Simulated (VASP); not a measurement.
Runs of VASP 6.6.1 on ScPd. The structure is that of space group Pm-3m (No. 221), or close to it. The cells are those of the table. 

```tsv
task	cell	cutoff (eV)	gap on the mesh (eV)	pressure (GPa)
single point	a = 3.305 Å, 2 atoms	500	none	-3.7
single point	a = 3.261 Å, 2 atoms	500	none	1.0
electric field gradients	a = 3.261 Å, 2 atoms	400	none	0.8
electric field gradients	a = 3.272 Å, 2 atoms	400	none	-0.5
single point	a = 3.347 Å, 2 atoms	500	none	(a)
single point	a = 3.283 Å, angles 88.8°, 2 atoms	520	none	(c)
electric field gradients	a = 3.283 Å, 2 atoms	400	none	-1.7
single point	a = 3.283, b = 3.283, c = 3.217 Å, 2 atoms	520	none	(b)
```

Alike in all rows: level PBEsol; potentials or basis VASP PAW PBE potentials, release 64 (Sc_sv, Pd); no spin polarisation; k mesh 12 × 12 × 12; smearing fermi-dirac 0.05 eV.

**Question.** Fill in the values left out.

**Answer.** (a) -7.5; (b) 0.9; (c) -1.4.

Caveats: the PAW data sets were made with another functional, which shifts forces and pressure a little.

A k mesh can miss the band edges, and the runs leave out spin-orbit coupling on Pd.

A gap of «none» marks levels without a gap at the run's occupations.

Run times: 8 timed runs behind this (inputs of 2 atoms) took 27 s to 3.3 min of wall time each (median 45 s), on one MPI rank of various AMD EPYC and Intel Xeon processors. Launch command: `mpirun -np 1 vasp_std > vasp.out`. The hosts were shared with other jobs.
